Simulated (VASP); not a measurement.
# Al3Ga (Pm-3m) in VASP: notebook, part 2 of 2

VASP 6.6.1. The steps go on from the part before.

**3. Single point, r2SCAN**

This run uses another cell than the first one, of 15.71 Å³/atom.

The input, POSCAR:

```
Al3Ga
1.0
    3.9759268147      0.0000000000      0.0000000000
    0.0000000000      3.9759268147      0.0000000000
    0.0000000000      0.0000000000      3.9759268147
Al Ga
3 1
Direct
    0.5000000000      0.5000000000      0.0000000000
    0.0000000000      0.5000000000      0.5000000000
    0.5000000000      0.0000000000      0.5000000000
    0.0000000000      0.0000000000      0.0000000000
```

The input, INCAR.step1:

```
PREC     = Accurate       # precision mode
ENCUT    = 520            # plane-wave cutoff, eV
ISMEAR   = -1             # smearing method
SIGMA    = 0.1            # smearing width, eV
LREAL    = False          # projectors in reciprocal space
LASPH    = True           # aspherical terms in the spheres
NELM     = 100            # most SCF steps
NBANDS   = 19             # bands
GGA      = PE             # functional
ALGO     = Normal         # electronic algorithm
EDIFF    = 1E-4           # SCF threshold, eV
LWAVE    = True           # write WAVECAR
LCHARG   = False          # write CHGCAR
```

The input, INCAR.step2:

```
PREC     = Accurate       # precision mode
ENCUT    = 520            # plane-wave cutoff, eV
EDIFF    = 1E-6           # SCF threshold, eV
ISMEAR   = -1             # smearing method
SIGMA    = 0.1            # smearing width, eV
LREAL    = False          # projectors in reciprocal space
LASPH    = True           # aspherical terms in the spheres
NELM     = 100            # most SCF steps
ALGO     = Normal         # electronic algorithm
ISIF     = 2              # what is computed and relaxed
LWAVE    = False          # write WAVECAR
LCHARG   = False          # write CHGCAR
METAGGA  = R2SCAN         # meta-GGA
LMIXTAU  = True         
NBANDS   = 19             # bands
ISTART   = 1
```

The input, KPOINTS:

```
Automatic mesh
0
Gamma
  6 6 6
```

Potentials or basis: VASP PAW PBE potentials, release 64 (Al, Ga_d).

Launch:

```bash
$ cat potpaw_PBE.64/Al/POTCAR potpaw_PBE.64/Ga_d/POTCAR > POTCAR
$ cp INCAR.step1 INCAR
$ mpirun -np 1 vasp_std > vasp.out
$ cp INCAR.step2 INCAR
$ mpirun -np 1 vasp_std > vasp.out
```

Wall time 56 s (1 thread of Intel Xeon Platinum 8124M at 3.00GHz (Skylake/Cascade Lake), shared host); peak memory 0.18 GiB.

The run converged. Its results:

* Free energy: -31.5352 eV
* Pressure: 2.3 GPa
* Band gap on the k mesh: zero (bands 11 and 12 overlap by 5.56 eV)

Levels at points of the mesh, in eV from the Fermi level:
```tsv
k point	band 7	band 8	band 9	band 10	band 11	band 12	band 13	band 14	band 15	band 16
(0.00, 0.00, 0.00)	-3.32	-3.32	-3.32	-2.60	-1.09	-1.09	6.06	6.06	6.06	6.28
(0.50, 0.00, 0.00)	-9.71	-1.12	-1.12	-0.65	-0.65	-0.06	0.65	0.72	1.84	7.95
(0.50, 0.50, 0.00)	-7.31	-7.31	-7.08	1.05	1.30	1.86	1.86	2.72	3.16	3.16
(0.50, 0.50, 0.50)	-5.22	-5.22	-5.22	-5.16	-4.26	-4.26	-4.26	12.36	12.36	12.36
```

Caveat: the PAW data sets were made with another functional, which shifts forces and pressure a little.

**4. Single point, r2SCAN**

This run uses another cell than the first one, of 16.19 Å³/atom.

The input, POSCAR:

```
Al3Ga
1.0
    4.0160904100      0.0000000000      0.0000000000
    0.0000000000      4.0160904100      0.0000000000
    0.0000000000      0.0000000000      4.0160904100
Al Ga
3 1
Direct
    0.5000000000      0.5000000000      0.0000000000
    0.0000000000      0.5000000000      0.5000000000
    0.5000000000      0.0000000000      0.5000000000
    0.0000000000      0.0000000000      0.0000000000
```

The input, INCAR.step1:

```
  PREC = Accurate
  ENCUT = 520
  ISMEAR = -1
  SIGMA = 0.1
  LREAL = False
  LASPH = True
  NELM = 100
  NBANDS = 19
  GGA = PE
  ALGO = Normal
  EDIFF = 1E-4
  LWAVE = True
  LCHARG = False
```

The input, INCAR.step2:

```
  PREC = Accurate
  ENCUT = 520
  EDIFF = 1E-6
  ISMEAR = -1
  SIGMA = 0.1
  LREAL = False
  LASPH = True
  NELM = 100
  ALGO = Normal
  ISIF = 2
  LWAVE = False
  LCHARG = False
  METAGGA = R2SCAN
  LMIXTAU = True
  NBANDS = 19
  ISTART = 1
```

KPOINTS is that of step 3.

Launch:

```bash
$ cat potpaw_PBE.64/Al/POTCAR potpaw_PBE.64/Ga_d/POTCAR > POTCAR
$ cp INCAR.step1 INCAR
$ mpirun -np 1 vasp_std > vasp.out
$ cp INCAR.step2 INCAR
$ mpirun -np 1 vasp_std > vasp.out
```

Run time: 60 s. Hardware: 1 thread of Intel Xeon Platinum 8124M at 3.00GHz (Skylake/Cascade Lake), shared host; peak memory 0.18 GiB.

It converged, with:

```
Free energy            : -31.5457 eV
Pressure               : -0.4 GPa
Band gap on the k mesh : zero (bands 11 and 12 overlap by 5.54 eV)
```

Levels at points of the mesh, in eV from the Fermi level:
| k point | band 7 | band 8 | band 9 | band 10 | band 11 | band 12 | band 13 | band 14 | band 15 | band 16 |
| --- | --- | --- | --- | --- | --- | --- | --- | --- | --- | --- |
| (0.00, 0.00, 0.00) | -3.24 | -3.24 | -3.24 | -2.59 | -1.10 | -1.10 | 5.92 | 5.92 | 5.92 | 6.14 |
| (0.50, 0.00, 0.00) | -9.53 | -1.06 | -1.06 | -0.62 | -0.62 | 0.01 | 0.48 | 0.75 | 1.66 | 7.91 |
| (0.50, 0.50, 0.00) | -7.17 | -7.17 | -6.96 | 1.07 | 1.31 | 1.84 | 1.84 | 2.61 | 3.07 | 3.07 |
| (0.50, 0.50, 0.50) | -5.08 | -5.08 | -5.08 | -5.03 | -4.23 | -4.23 | -4.23 | 12.17 | 12.17 | 12.17 |

Caveat: the PAW data sets were made with another functional, which shifts forces and pressure a little.

**5. Single point, r2SCAN**

This run uses another cell than the first one, of 17.16 Å³/atom.

The input, POSCAR:

```
Al3Ga
1.0
    4.0940921701      0.0000000000      0.0000000000
    0.0000000000      4.0940921701      0.0000000000
    0.0000000000      0.0000000000      4.0940921701
Al Ga
3 1
Direct
    0.5000000000      0.5000000000      0.0000000000
    0.0000000000      0.5000000000      0.5000000000
    0.5000000000      0.0000000000      0.5000000000
    0.0000000000      0.0000000000      0.0000000000
```

The input, INCAR.step1:

```
PREC = Accurate ; ENCUT = 520
ISMEAR = -1 ; SIGMA = 0.1
LREAL = F ; LASPH = T
NELM = 60 ; NBANDS = 19
GGA = PE ; ALGO = Normal
EDIFF = 1E-4 ; LWAVE = T
LCHARG = F
```

The input, INCAR.step2:

```
PREC = Accurate ; ENCUT = 520
EDIFF = 1E-7 ; ISMEAR = -1
SIGMA = 0.1 ; LREAL = F
LASPH = T ; NELM = 60
ALGO = Normal ; ISIF = 2
LWAVE = F ; LCHARG = F
METAGGA = R2SCAN ; LMIXTAU = T
NBANDS = 19 ; ISTART = 1
```

The input, KPOINTS:

```
regular mesh
0
Gamma
  6 6 6
```

Potentials or basis: VASP PAW PBE potentials, release 64 (Al, Ga_d).

Launch:

```bash
$ cat potpaw_PBE.64/Al/POTCAR potpaw_PBE.64/Ga_d/POTCAR > POTCAR
$ cp INCAR.step1 INCAR
$ mpirun -np 1 vasp_std > vasp.out
$ cp INCAR.step2 INCAR
$ mpirun -np 1 vasp_std > vasp.out
```

OUTCAR:

```text
PREC = Accurate
   ENCUT = 520
   EDIFF = 1E-7
   ISMEAR = -1
   LREAL = F
   LASPH = T
   NELM = 60
   ISIF = 2
   METAGGA = R2SCAN
   ISTART = 1

 ion  position               nearest neighbor table
   1  0.500  0.500  0.000-   2 2.89   3 2.89   4 2.89   2 2.89   3 2.89   3 2.89   4 2.89   3 2.89
                             2 2.89   4 2.89   2 2.89   4 2.89
   2  0.000  0.500  0.500-   1 2.89   3 2.89   4 2.89   1 2.89   4 2.89   3 2.89   4 2.89   4 2.89
                             1 2.89   3 2.89   1 2.89   3 2.89
[... 637 lines left out ...]
  --------------------------------------------------------------------------------------
  -------------------------------------------------------------------------------------
  Total       -1.9260162     -1.9260162     -1.9260162     -0.0000000      0.0000000      0.0000000
  in kB      -44.9673879    -44.9673879    -44.9673879     -0.0000000      0.0000000      0.0000000
  external PRESSURE =     -44.9673879 kB  Pullay stress =       0.0000000 kB

 VOLUME and BASIS-vectors are now :
 -----------------------------------------------------------------------------
  energy-cutoff  :      520.00
  volume of cell :       68.62
      direct lattice vectors                 reciprocal lattice vectors
     4.094092170  0.000000000  0.000000000     0.244254394  0.000000000  0.000000000
     0.000000000  4.094092170  0.000000000     0.000000000  0.244254394  0.000000000
     0.000000000  0.000000000  4.094092170     0.000000000  0.000000000  0.244254394

 POSITION                                       TOTAL-FORCE (eV/Angst)
 -----------------------------------------------------------------------------------
      2.04705      2.04705      0.00000         0.000000      0.000000      0.000000
      0.00000      2.04705      2.04705         0.000000      0.000000      0.000000
      2.04705      0.00000      2.04705         0.000000      0.000000      0.000000
      0.00000      0.00000      0.00000         0.000000      0.000000      0.000000
 -----------------------------------------------------------------------------------
    total drift:                                0.000000     -0.000000     -0.000000

  FREE ENERGIE OF THE ION-ELECTRON SYSTEM (eV)
  ---------------------------------------------------
  free  energy   TOTEN  =       -31.4833605702 eV

  energy  without entropy=      -31.4462392417  energy(sigma->0) =      -31.46479991
```

Wall time 76 s (1 thread of Intel Xeon Platinum 8124M at 3.00GHz (Skylake/Cascade Lake), shared host); peak memory 0.18 GiB.

Results:

| Item | Value |
| --- | --- |
| Free energy | -31.4834 eV |
| Pressure | -4.5 GPa |
| Band gap on the k mesh | zero (bands 11 and 12 overlap by 5.50 eV) |

Caveat: the cell stands under tension; the PAW data sets were made with another functional, which shifts forces and pressure a little.

**6. The runs side by side**

| cell | gap on the mesh (eV) | pressure (GPa) |
| --- | --- | --- |
| a = 3.935 Å, 4 atoms | none | 5.4 |
| a = 3.976 Å, 4 atoms | none | 2.3 |
| a = 4.016 Å, 4 atoms | none | -0.4 |
| a = 4.094 Å, 4 atoms | none | -4.5 |

Alike in all rows: task single point; level r2SCAN; potentials or basis VASP PAW PBE potentials, release 64 (Al, Ga_d); no spin polarisation; k mesh 6 × 6 × 6; cutoff (eV) 520; smearing fermi-dirac 0.1 eV.

Caveats: the PAW data sets were made with another functional, which shifts forces and pressure a little; the cell stands under pressure (at least some runs); the cell stands under tension (at least some runs).

Absolute energies hang on the potentials; compare differences alone.
